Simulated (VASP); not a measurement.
# Band gap of AlP: cutoff, mesh and cell, part 2 of 2

Aim: test what besides the functional moves the gap of AlP. The starting structure is a computed structure from the Materials Project. Cell and atoms stay as given unless a step says otherwise.

VASP 6.6.1.

Results so far: reference 1.455 eV; cell and atoms relaxed by LDA 1.416 eV; no band path 1.455 eV.

**5. Bands with a cutoff of 500 eV (continued)**

Level of this step: LDA; plane waves and PAW (P, Al) (VASP).

From OUTCAR (step 5):

```text
  Total       -0.4594623     -0.4594623     -0.4594623     -0.0000000      0.0000000      0.0000000
  in kB      -17.9618844    -17.9618844    -17.9618844     -0.0000000      0.0000000      0.0000000
  external PRESSURE =     -17.9618844 kB  Pullay stress =       0.0000000 kB

 POSITION                                       TOTAL-FORCE (eV/Angst)
 -----------------------------------------------------------------------------------
      1.36824      1.36824      1.36824        -0.000000     -0.000000     -0.000000
      0.00000      0.00000      0.00000         0.000000      0.000000      0.000000
 -----------------------------------------------------------------------------------
    total drift:                               -0.000000     -0.000000      0.000000

  FREE ENERGIE OF THE ION-ELECTRON SYSTEM (eV)
  ---------------------------------------------------
  free  energy   TOTEN  =       -11.4075146102 eV

  energy  without entropy=      -11.4075146102  energy(sigma->0) =      -11.40751461

[... 1 part as in an earlier step ...]

[... 2 further parts left out ...]
[key lines of the parts left out:]
E-fermi :   4.6022
```

With a cutoff of 500 eV the gap is 1.455 eV, +0.000 eV from the reference.

**6. Bands with a 10×10×10 mesh**

Against step 2 the input has a 10×10×10 mesh.

INCAR

```
SYSTEM = AlP
PREC = Accurate
ENCUT = 350
EDIFF = 1E-06
NELM = 100
ISMEAR = 0
SIGMA = 0.03
LREAL = .FALSE.
ALGO = Normal
GGA = CA
NBANDS = 16
LORBIT = 11
LWAVE = .FALSE.
LCHARG = .FALSE.
KPAR = 8
LASPH = .TRUE.
```

POSCAR

```
AlP
1.0
    0.0000000000      2.7364837130      2.7364837130
    2.7364837130      0.0000000000      2.7364837130
    2.7364837130      2.7364837130      0.0000000000
P Al
1 1
Direct
    0.2500000000      0.2500000000      0.2500000000
    0.0000000000      0.0000000000      0.0000000000
```

KPOINTS

```
Automatic mesh
0
Gamma
10 10 10
0 0 0
```

KPOINTS_OPT

```
Line mode
10
Line-mode
Reciprocal
  0.00000000   0.00000000   0.00000000 GAMMA
  0.50000000   0.00000000   0.50000000 X

  0.50000000   0.00000000   0.50000000 X
  0.50000000   0.25000000   0.75000000 W

  0.50000000   0.25000000   0.75000000 W
  0.37500000   0.37500000   0.75000000 K

  0.37500000   0.37500000   0.75000000 K
  0.00000000   0.00000000   0.00000000 GAMMA

  0.00000000   0.00000000   0.00000000 GAMMA
  0.50000000   0.50000000   0.50000000 L

  0.50000000   0.50000000   0.50000000 L
  0.62500000   0.25000000   0.62500000 U

  0.62500000   0.25000000   0.62500000 U
  0.50000000   0.25000000   0.75000000 W

  0.50000000   0.25000000   0.75000000 W
  0.50000000   0.50000000   0.50000000 L

  0.50000000   0.50000000   0.50000000 L
  0.37500000   0.37500000   0.75000000 K

  0.62500000   0.25000000   0.62500000 U
  0.50000000   0.00000000   0.50000000 X
```

Potentials, in the order of the species: P and Al (LDA family, release 64).

Launch:

```bash
> mpirun -np 8 vasp_std
```

Log:

```text
[... set-up lines as in an earlier step ...]
 entering main loop
       N       E                     dE             d eps       ncg     rms          rms(c)
DAV:   1     0.604236961727E+01    0.60424E+01   -0.23557E+03  1552   0.273E+02
DAV:   2    -0.112818868674E+02   -0.17324E+02   -0.16606E+02  2032   0.644E+01
DAV:   3    -0.118304720403E+02   -0.54859E+00   -0.54806E+00  1856   0.102E+01
DAV:   4    -0.118340413822E+02   -0.35693E-02   -0.35691E-02  2048   0.101E+00
[...]
DAV:  10    -0.114069740214E+02   -0.79894E-05   -0.39601E-05  1960   0.235E-02    0.383E-02
DAV:  11    -0.114069785457E+02   -0.45242E-05   -0.14078E-05  1880   0.144E-02    0.202E-02
DAV:  12    -0.114069782031E+02    0.34253E-06   -0.41138E-07  1368   0.277E-03
   1 F= -.11406978E+02 E0= -.11406978E+02  d E =-.246661E-26
 Start KPOINTS_OPT (optional k-point list driver)
k-point batch [1-47\100]
       N       E                     dE             ncg
DAV:   1     0.885110779375E+03   -0.71162E+04     1520
DAV:   2     0.755123745131E+02   -0.80960E+03     2024
DAV:   3     0.475070842934E+02   -0.28005E+02     1912
DAV:   4     0.473380987260E+02   -0.16899E+00     1984
DAV:   5     0.473360918554E+02   -0.20069E-02     1952
DAV:   6     0.473360585475E+02   -0.33308E-04     1984
DAV:   7     0.473360579719E+02   -0.57567E-06     1688
[...]
k-point batch [95-100\100]
       N       E                     dE             ncg
DAV:   1     0.100036786199E+05   -0.14561E+04      200
DAV:   2     0.990701883629E+04   -0.96660E+02      288
DAV:   3     0.990468987728E+04   -0.23290E+01      248
DAV:   4     0.990467387249E+04   -0.16005E-01      256
DAV:   5     0.990467365800E+04   -0.21450E-03      240
DAV:   6     0.990467365415E+04   -0.38519E-05      256
DAV:   7     0.990467365407E+04   -0.72989E-07      200
```

Run time: 4.2 s. Hardware: 8 MPI ranks of Intel Xeon Platinum 8488C (Sapphire Rapids), shared host; peak memory 1.1 GiB.

OUTCAR, selected parts (step 6):

```text
  Total       -0.4656929     -0.4656929     -0.4656929      0.0000000      0.0000000      0.0000000
  in kB      -18.2054586    -18.2054586    -18.2054586      0.0000000      0.0000000      0.0000000
  external PRESSURE =     -18.2054586 kB  Pullay stress =       0.0000000 kB

 POSITION                                       TOTAL-FORCE (eV/Angst)
 -----------------------------------------------------------------------------------
      1.36824      1.36824      1.36824         0.000000     -0.000000      0.000000
      0.00000      0.00000      0.00000        -0.000000      0.000000     -0.000000
 -----------------------------------------------------------------------------------
    total drift:                                0.000000      0.000000     -0.000000

  FREE ENERGIE OF THE ION-ELECTRON SYSTEM (eV)
  ---------------------------------------------------
  free  energy   TOTEN  =       -11.4069782031 eV

  energy  without entropy=      -11.4069782031  energy(sigma->0) =      -11.40697820

[... 1 part as in an earlier step ...]

[... 2 further parts left out ...]
[key lines of the parts left out:]
E-fermi :   4.5997
```

With a 10×10×10 mesh the gap is 1.456 eV, +0.001 eV from the reference.

**7. Comparison**

```tsv
run	gap (eV)	change (eV)	core minutes
reference	1.455	-	0.453
cell and atoms relaxed by LDA	1.416	-0.039	0.48
no band path	1.455	0.0	0.24
a cutoff of 500 eV	1.455	0.0	0.907
a 10×10×10 mesh	1.456	0.001	0.56
```

Core minutes are wall time times ranks of the run shown, on a shared host.

**8. Summary of results**

```yaml
reference_gap: 1.455 eV
gap_with_cell_and_atoms_relaxed_by_lda: 1.416 eV
gap_with_no_band_path: 1.455 eV
gap_with_a_cutoff_of_500_ev: 1.455 eV
gap_with_a_10x10x10_mesh: 1.456 eV
```

Among the runs that read a gap along the path, the one with cell and atoms relaxed by LDA moves it most, by -0.039 eV. On finer settings it changes by +0.000 eV with a cutoff of 500 eV and +0.001 eV with a 10×10×10 mesh. The functional's own error isn't tested here. Further runs on this material are not shown.

[Lines on the potential files, build, host, timing and source positions are cut from VASP's logs without a mark.]

[Logs are printed without paths, hosts, clocks, repeated set-up lines and the standing remarks that a program may print on its own settings, such as how far it seeks lower states.]

[Hosts, paths, dates, database ids (printed as entryN), source tags and the programs' standing remarks are cut or masked in the printed files.]
